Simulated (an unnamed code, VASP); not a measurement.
# AlCo: VASP beside the unnamed code, part 2 of 2

One calculation is typed for both programs; each brings its own data sets. How far apart do they land? The cell is taken from a series of runs on this material, whose earlier steps may have relaxed, scaled, displaced or heated it; both programs get it as it stands.

VASP 6.6.1 and the unnamed code.

So far: The starting structure; the unnamed code: zone-centre phonons, PBEsol.

## Step 3: VASP: zone-centre phonons, PBEsol

Level of this step: PBEsol, no spin polarisation; plane waves and PAW (Al, Co) (VASP).

The same cell, functional, mesh and smearing now go to VASP, with its own data sets.

Lines of VASP's logs that name or quote its potential files are left out.

INCAR

```
SYSTEM = AlCo
PREC = Accurate
ENCUT = 600
EDIFF = 1E-08
NELM = 120
ISMEAR = 1
SIGMA = 0.2
LREAL = .FALSE.
ALGO = Normal
GGA = PS
NBANDS = 12
LASPH = .TRUE.
LORBIT = 11
LWAVE = .FALSE.
LCHARG = .FALSE.
ISIF = 2
IBRION = 8
GGA_COMPAT = .FALSE.
KPAR = 2
```

POSCAR

```
AlCo
1.0
    2.8552587369      0.0000000000      0.0000000000
    0.0000000000      2.8552587369      0.0000000000
    0.0000000000      0.0000000000      2.7093205703
Al Co
1 1
Direct
    0.0000000000      0.0000000000      0.0000000000
    0.5000000000      0.5000000000      0.5000000000
```

KPOINTS

```
Automatic mesh
0
Gamma
16 16 16
0 0 0
```

The projector-augmented-wave data sets are Al and Co (PBE family, release 64).

The run is started by

```sh
$ mpirun -np 2 vasp_std
```

Numbers of over 12 decimals in the logs are rounded to 6 here.

The log of the run:

```text
[banner, memory and clock lines left out]
running    2 mpi-ranks, on    1 nodes
 distrk:  each k-point on    1 cores,    2 groups
 distr:  one band on    1 cores,    1 groups

 POSCAR found type information on POSCAR AlCo
 POSCAR found :  2 types and       2 ions
|                                                                             |
|               ----> ADVICE to this user running VASP <----                  |
|                                                                             |
|     You enforced a specific xc type in the INCAR file but a different       |
|     [... a line on the potential file left out ...]
|     I HOPE YOU KNOW WHAT YOU ARE DOING!                                     |
|                                                                             |

 LDA part: xc-table for (Slater+PW92), standard interpolation
 POSCAR, INCAR and KPOINTS ok, starting setup
 FFT: planning ... GRIDC
 FFT: planning ... GRID_SOFT
 FFT: planning ... GRID
 WAVECAR not read
 entering main loop
       N       E                     dE             d eps       ncg     rms          rms(c)
DAV:   1     0.398887138382E+02    0.39889E+02   -0.58648E+03  9816   0.120E+03
DAV:   2    -0.131911732764E+02   -0.53080E+02   -0.48976E+02  9996   0.193E+02
DAV:   3    -0.149440118955E+02   -0.17528E+01   -0.17360E+01 11724   0.414E+01
DAV:   4    -0.149715326508E+02   -0.27521E-01   -0.27512E-01 10960   0.466E+00
DAV:   5    -0.149724245289E+02   -0.89188E-03   -0.89186E-03 11860   0.926E-01    0.137E+01
DAV:   6    -0.176807540467E+02   -0.27083E+01   -0.66031E+01 10824   0.112E+02    0.175E+01
DAV:   7    -0.130963021235E+02    0.45845E+01   -0.30530E+01 10928   0.712E+01    0.194E+00
DAV:   8    -0.130632261366E+02    0.33076E-01   -0.20348E-01 10608   0.368E+00    0.115E+00
DAV:   9    -0.130486648001E+02    0.14561E-01   -0.23057E-02 13024   0.192E+00    0.305E-01
DAV:  10    -0.130481756135E+02    0.48919E-03   -0.45316E-04 11232   0.184E-01    0.146E-01
DAV:  11    -0.130481521037E+02    0.23510E-04   -0.26008E-05 11680   0.442E-02    0.829E-03
DAV:  12    -0.130481513454E+02    0.75832E-06   -0.25112E-06 12604   0.152E-02    0.575E-03
DAV:  13    -0.130481512657E+02    0.79729E-07   -0.20654E-07 12564   0.327E-03    0.118E-03
DAV:  14    -0.130481513068E+02   -0.41178E-07   -0.57473E-09  6852   0.741E-04    0.325E-04
DAV:  15    -0.130481513203E+02   -0.13491E-07   -0.85118E-10  5652   0.295E-04    0.124E-04
DAV:  16    -0.130481513210E+02   -0.70565E-09   -0.39649E-10  5376   0.269E-04
   1 F= -.13048151E+02 E0= -.13047744E+02  d E =-.122048E-02
 Linear response reoptimize wavefunctions to high precision
DAV:   1    -0.130481513209E+02    0.13495E-09   -0.66752E-11  5700   0.902E-05
DAV:   2    -0.130481513209E+02    0.68212E-11   -0.17965E-11  5304   0.436E-05
 Linear response DOF=           4
 Linear response progress:
  Degree of freedom:   1/  4
       N       E                     dE             d eps       ncg     rms          rms(c)
RMM:   1    -0.646984510252E-02   -0.64698E-02    0.22960E-03 38939   0.669E-01
RMM:   2    -0.610992443570E-02    0.35992E-03   -0.10891E-04 26188   0.248E-01    0.645E-02
RMM:   3    -0.609108511972E-02    0.18839E-04   -0.14522E-04 28387   0.927E-02    0.310E-02
RMM:   4    -0.617548425053E-02   -0.84399E-04   -0.50234E-05 28385   0.529E-02    0.630E-03
RMM:   5    -0.618380220237E-02   -0.83180E-05   -0.32103E-06 29014   0.132E-02    0.245E-03
RMM:   6    -0.618562016066E-02   -0.18180E-05   -0.21021E-07 26819   0.462E-03    0.148E-03
RMM:   7    -0.618579095990E-02   -0.17080E-06   -0.40491E-08 26314   0.261E-03    0.625E-04
RMM:   8    -0.618558945478E-02    0.20151E-06   -0.11706E-08 31036   0.745E-04    0.333E-04
RMM:   9    -0.618592550678E-02   -0.33605E-06   -0.11777E-09 30830   0.194E-04    0.848E-06
RMM:  10    -0.618587905281E-02    0.46454E-07   -0.11940E-11 31365   0.603E-05    0.211E-05
RMM:  11    -0.618589796566E-02   -0.18913E-07   -0.15422E-11 30720   0.200E-05    0.547E-06
RMM:  12    -0.618589656406E-02    0.14016E-08    0.26195E-11 30940   0.734E-06    0.174E-06
 first order change of Fermi-energy   0.11541E-03
 force on displaced ion       1 direction 1 :  -8.394   0.000   0.000
 Linear response progress:
  Degree of freedom:   2/  4
       N       E                     dE             d eps       ncg     rms          rms(c)
RMM:   1    -0.544712614780E-02   -0.54471E-02   -0.38817E-04 21210   0.578E-01
RMM:   2    -0.521688040529E-02    0.23025E-03   -0.15220E-04 14805   0.199E-01    0.542E-02
RMM:   3    -0.521805259978E-02   -0.11722E-05   -0.81071E-05 15790   0.699E-02    0.280E-02
RMM:   4    -0.529254867830E-02   -0.74496E-04   -0.33058E-05 15719   0.431E-02    0.540E-03
RMM:   5    -0.530019461651E-02   -0.76459E-05   -0.20951E-06 16174   0.107E-02    0.219E-03
RMM:   6    -0.530232843756E-02   -0.21338E-05   -0.86532E-08 15967   0.275E-03    0.685E-04
RMM:   7    -0.530232981292E-02   -0.13754E-08   -0.15822E-08 15019   0.135E-03    0.417E-04
 first order change of Fermi-energy  -0.97594E-03
 force on displaced ion       1 direction 3 :  -0.000   0.000  -8.282
 Linear response progress:
  Degree of freedom:   3/  4
       N       E                     dE             d eps       ncg     rms          rms(c)
RMM:   1    -0.168405039787E+00   -0.16841E+00   -0.10538E-01 26031   0.259E+00
RMM:   2    -0.167963879666E+00    0.44116E-03   -0.27015E-03 26255   0.544E-01    0.167E-01
RMM:   3    -0.167921852817E+00    0.42027E-04   -0.17953E-04 27530   0.111E-01    0.994E-02
RMM:   4    -0.168318888422E+00   -0.39704E-03   -0.20282E-04 29319   0.108E-01    0.740E-03
RMM:   5    -0.168285496820E+00    0.33392E-04   -0.53206E-06 30167   0.231E-02    0.496E-03
RMM:   6    -0.168271889311E+00    0.13608E-04   -0.39129E-07 27245   0.735E-03    0.371E-03
RMM:   7    -0.168241295643E+00    0.30594E-04   -0.11230E-07 26877   0.447E-03    0.272E-04
RMM:   8    -0.168237879947E+00    0.34157E-05   -0.17167E-08 31631   0.118E-03    0.850E-05
RMM:   9    -0.168237303392E+00    0.57656E-06   -0.14504E-09 31682   0.282E-04    0.291E-05
RMM:  10    -0.168237431798E+00   -0.12841E-06   -0.45044E-11 33010   0.796E-05    0.125E-05
RMM:  11    -0.168237459508E+00   -0.27709E-07   -0.63457E-11 31998   0.266E-05    0.239E-06
RMM:  12    -0.168237446364E+00    0.13144E-07   -0.38893E-11 32972   0.108E-05    0.140E-06
RMM:  13    -0.168237440916E+00    0.54484E-08   -0.55550E-11 30342   0.621E-06    0.222E-07
 first order change of Fermi-energy   0.12942E-02
 force on displaced ion       2 direction 1 :  -8.393   0.000   0.000
 Linear response progress:
  Degree of freedom:   4/  4
       N       E                     dE             d eps       ncg     rms          rms(c)
RMM:   1    -0.166690702125E+00   -0.16669E+00   -0.10244E-01 14535   0.260E+00
RMM:   2    -0.166710746136E+00   -0.20044E-04   -0.27800E-03 14605   0.531E-01    0.172E-01
RMM:   3    -0.166532695329E+00    0.17805E-03   -0.18126E-04 15202   0.116E-01    0.103E-01
RMM:   4    -0.166827803223E+00   -0.29511E-03   -0.28775E-04 16056   0.129E-01    0.902E-03
RMM:   5    -0.166812575565E+00    0.15228E-04   -0.74484E-06 16575   0.289E-02    0.727E-03
RMM:   6    -0.166796773806E+00    0.15802E-04   -0.26513E-07 15538   0.544E-03    0.598E-03
RMM:   7    -0.166748384730E+00    0.48389E-04   -0.59104E-07 14997   0.808E-03    0.811E-04
RMM:   8    -0.166744754725E+00    0.36300E-05   -0.81954E-08 17189   0.236E-03    0.540E-04
RMM:   9    -0.166749522218E+00   -0.47675E-05   -0.21180E-08 16084   0.128E-03    0.217E-04
RMM:  10    -0.166747336404E+00    0.21858E-05   -0.25135E-09 16672   0.429E-04    0.309E-05
RMM:  11    -0.166747438926E+00   -0.10252E-06   -0.17192E-10 17929   0.861E-05    0.223E-05
RMM:  12    -0.166747648658E+00   -0.20973E-06   -0.93951E-11 16993   0.506E-05    0.619E-06
RMM:  13    -0.166747607749E+00    0.40909E-07   -0.92516E-11 17791   0.174E-05    0.113E-06
RMM:  14    -0.166747602622E+00    0.51268E-08   -0.87078E-11 17582   0.586E-06    0.346E-07
 first order change of Fermi-energy   0.25237E-02
 force on displaced ion       2 direction 3 :   0.000  -0.000  -8.312
 Linear response finished
```

Parts of OUTCAR (step 3):

```text
ion  position               nearest neighbor table
   1  0.000  0.000  0.000-   2 2.43   2 2.43   2 2.43   2 2.43   2 2.43   2 2.43   2 2.43   2 2.43

  LATTYP: Found a simple tetragonal cell.
 ALAT       =     2.8552587369
 C/A-ratio  =     0.9488879362

 Subroutine GETGRP returns: Found 16 space group operations
 (whereof 16 operations were pure point group operations)

The static configuration has the point symmetry D_4h.

 Found    405 irreducible k-points:

   k-points           NKPTS =    405   k-points in BZ     NKDIM =    405   number of bands    NBANDS=     12

   dimension x,y,z NGX =    24 NGY =   24 NGZ =   24
   dimension x,y,z NGXF=    48 NGYF=   48 NGZF=   48

   ENCUT  =  600.0 eV  44.10 Ry    6.64 a.u.   5.70  5.70  5.41*2*pi/ulx,y,z

   NELECT =      12.0000    total number of electrons

 k-points in reciprocal lattice and weights: Automatic mesh
   0.00000000  0.00000000  0.00000000       0.000
   0.06250000  0.00000000  0.00000000       0.001
   0.12500000  0.00000000  0.00000000       0.001
   0.18750000  0.00000000  0.00000000       0.001
   0.25000000  0.00000000  0.00000000       0.001
   0.31250000  0.00000000  0.00000000       0.001
   0.37500000  0.00000000  0.00000000       0.001
   0.43750000  0.00000000  0.00000000       0.001
   0.50000000  0.00000000  0.00000000       0.000
[...]
0.50000000  0.43750000  0.50000000       0.001
   0.50000000  0.50000000  0.50000000       0.000

 average (electrostatic) potential at core
       1 -68.2336       2 -77.0379

  Total        0.0121046      0.0121046      1.6644986      0.0000000      0.0000000      0.0000000
  in kB        0.8780287      0.8780287    120.7376416      0.0000000      0.0000000      0.0000000
  external PRESSURE =      40.8312330 kB  Pullay stress =       0.0000000 kB

  energy-cutoff  :      600.00
  volume of cell :       22.09
      direct lattice vectors                 reciprocal lattice vectors
     2.855258737  0.000000000  0.000000000     0.350230957  0.000000000  0.000000000
     0.000000000  2.855258737  0.000000000     0.000000000  0.350230957  0.000000000
     0.000000000  0.000000000  2.709320570     0.000000000  0.000000000  0.369096227

 POSITION                                       TOTAL-FORCE (eV/Angst)
 -----------------------------------------------------------------------------------
      0.00000      0.00000      0.00000         0.000000      0.000000      0.000000
      1.42763      1.42763      1.35466         0.000000      0.000000      0.000000
 -----------------------------------------------------------------------------------
    total drift:                                0.000000     -0.000000     -0.000000

 Eigenvectors and eigenvalues of the dynamical matrix
 ----------------------------------------------------

   1 f  =   10.528178 THz    66.150491 2PiTHz  351.182205 cm-1    43.541025 meV
             X         Y         Z           dx          dy          dz
      0.000000  0.000000  0.000000     0.828242    0.000000    0.000000
      1.427629  1.427629  1.354660    -0.560371   -0.000000   -0.000000

   2 f  =   10.528178 THz    66.150491 2PiTHz  351.182205 cm-1    43.541025 meV
             X         Y         Z           dx          dy          dz
      0.000000  0.000000  0.000000     0.000000   -0.828242   -0.000000
      1.427629  1.427629  1.354660    -0.000000    0.560371    0.000000

   3 f  =   10.463931 THz    65.746819 2PiTHz  349.039175 cm-1    43.275323 meV
             X         Y         Z           dx          dy          dz
      0.000000  0.000000  0.000000    -0.000000    0.000000   -0.827758
      1.427629  1.427629  1.354660     0.000000   -0.000000    0.561085

   4 f/i=    0.000347 THz     0.002182 2PiTHz    0.011585 cm-1     0.001436 meV
             X         Y         Z           dx          dy          dz
      0.000000  0.000000  0.000000    -0.525410   -0.194835    0.000000
      1.427629  1.427629  1.354660    -0.776567   -0.287971    0.000000

   5 f/i=    0.000347 THz     0.002182 2PiTHz    0.011585 cm-1     0.001436 meV
             X         Y         Z           dx          dy          dz
      0.000000  0.000000  0.000000    -0.194835    0.525410   -0.000000
      1.427629  1.427629  1.354660    -0.287971    0.776567   -0.000000

   6 f/i=    0.008675 THz     0.054510 2PiTHz    0.289382 cm-1     0.035879 meV
             X         Y         Z           dx          dy          dz
      0.000000  0.000000  0.000000    -0.000000    0.000000    0.561085
      1.427629  1.427629  1.354660    -0.000000    0.000000    0.827758

 ELASTIC MODULI CONTR FROM IONIC RELAXATION (kBar)
 Direction    XX          YY          ZZ          XY          YZ          ZX
 --------------------------------------------------------------------------------
 XX           0.0000      0.0000      0.0000      0.0000      0.0000      0.0000
 YY           0.0000      0.0000      0.0000      0.0000      0.0000      0.0000
 ZZ           0.0000      0.0000      0.0000      0.0000      0.0000      0.0000
 XY           0.0000      0.0000      0.0000      0.0000      0.0000      0.0000
 YZ           0.0000      0.0000      0.0000      0.0000      0.0000      0.0000
 ZX           0.0000      0.0000      0.0000      0.0000      0.0000      0.0000
 --------------------------------------------------------------------------------
```

This run has no spin polarisation, so a moment on Co, if there is one, isn't seen.

## Step 4: Comparison

Known differences besides the potentials themselves: the data sets hold 20 valence electrons in the unnamed code (on its PAW soft_1 files) and 12 in VASP; the cutoff is 420 eV in the unnamed code and 600 eV in VASP; the unnamed code makes its cores anew for this functional, VASP keeps those of its PBE data sets. Total energies have different zeros and are not compared.

The two programs side by side:

| quantity | unnamed code | VASP | difference |
| --- | --- | --- | --- |
| optical mode 1 (cm⁻¹) | 348.2 | 349.0 | -0.23 % |
| optical mode 2 to 3 (cm⁻¹) | 349.7 | 351.2 | -0.41 % |

Modes are paired by rising frequency, not by their patterns, so a pair may set unlike modes beside each other; they are those without the splitting of longitudinal modes.

## Step 5: Results

- r.m.s. difference of the optical zone-centre modes, each program's sorted by frequency (zone-centre phonons, PBEsol): 1.3 cm⁻¹

**Reading.** The r.m.s. difference of the optical zone-centre modes, each program's sorted by frequency is 1.3 cm⁻¹ (zone-centre phonons, PBEsol). The data sets hold unlike numbers of valence electrons (20 in the unnamed code and 12 in VASP), so part of the differences may come from the potentials. How closely two codes agree says nothing of how well the functional describes the real material.

[Lines on the potential files, build, host, timing and source positions are cut from VASP's logs without a mark.]

[Logs are printed without paths, hosts, clocks, repeated set-up lines and the standing remarks that a program may print on its own settings, such as how far it seeks lower states.]

[Hosts, paths, dates, database ids (printed as entryN), source tags and the programs' standing remarks are cut or masked in the printed files.]

[VASP runs that did not converge can be left out without a line of their own.]
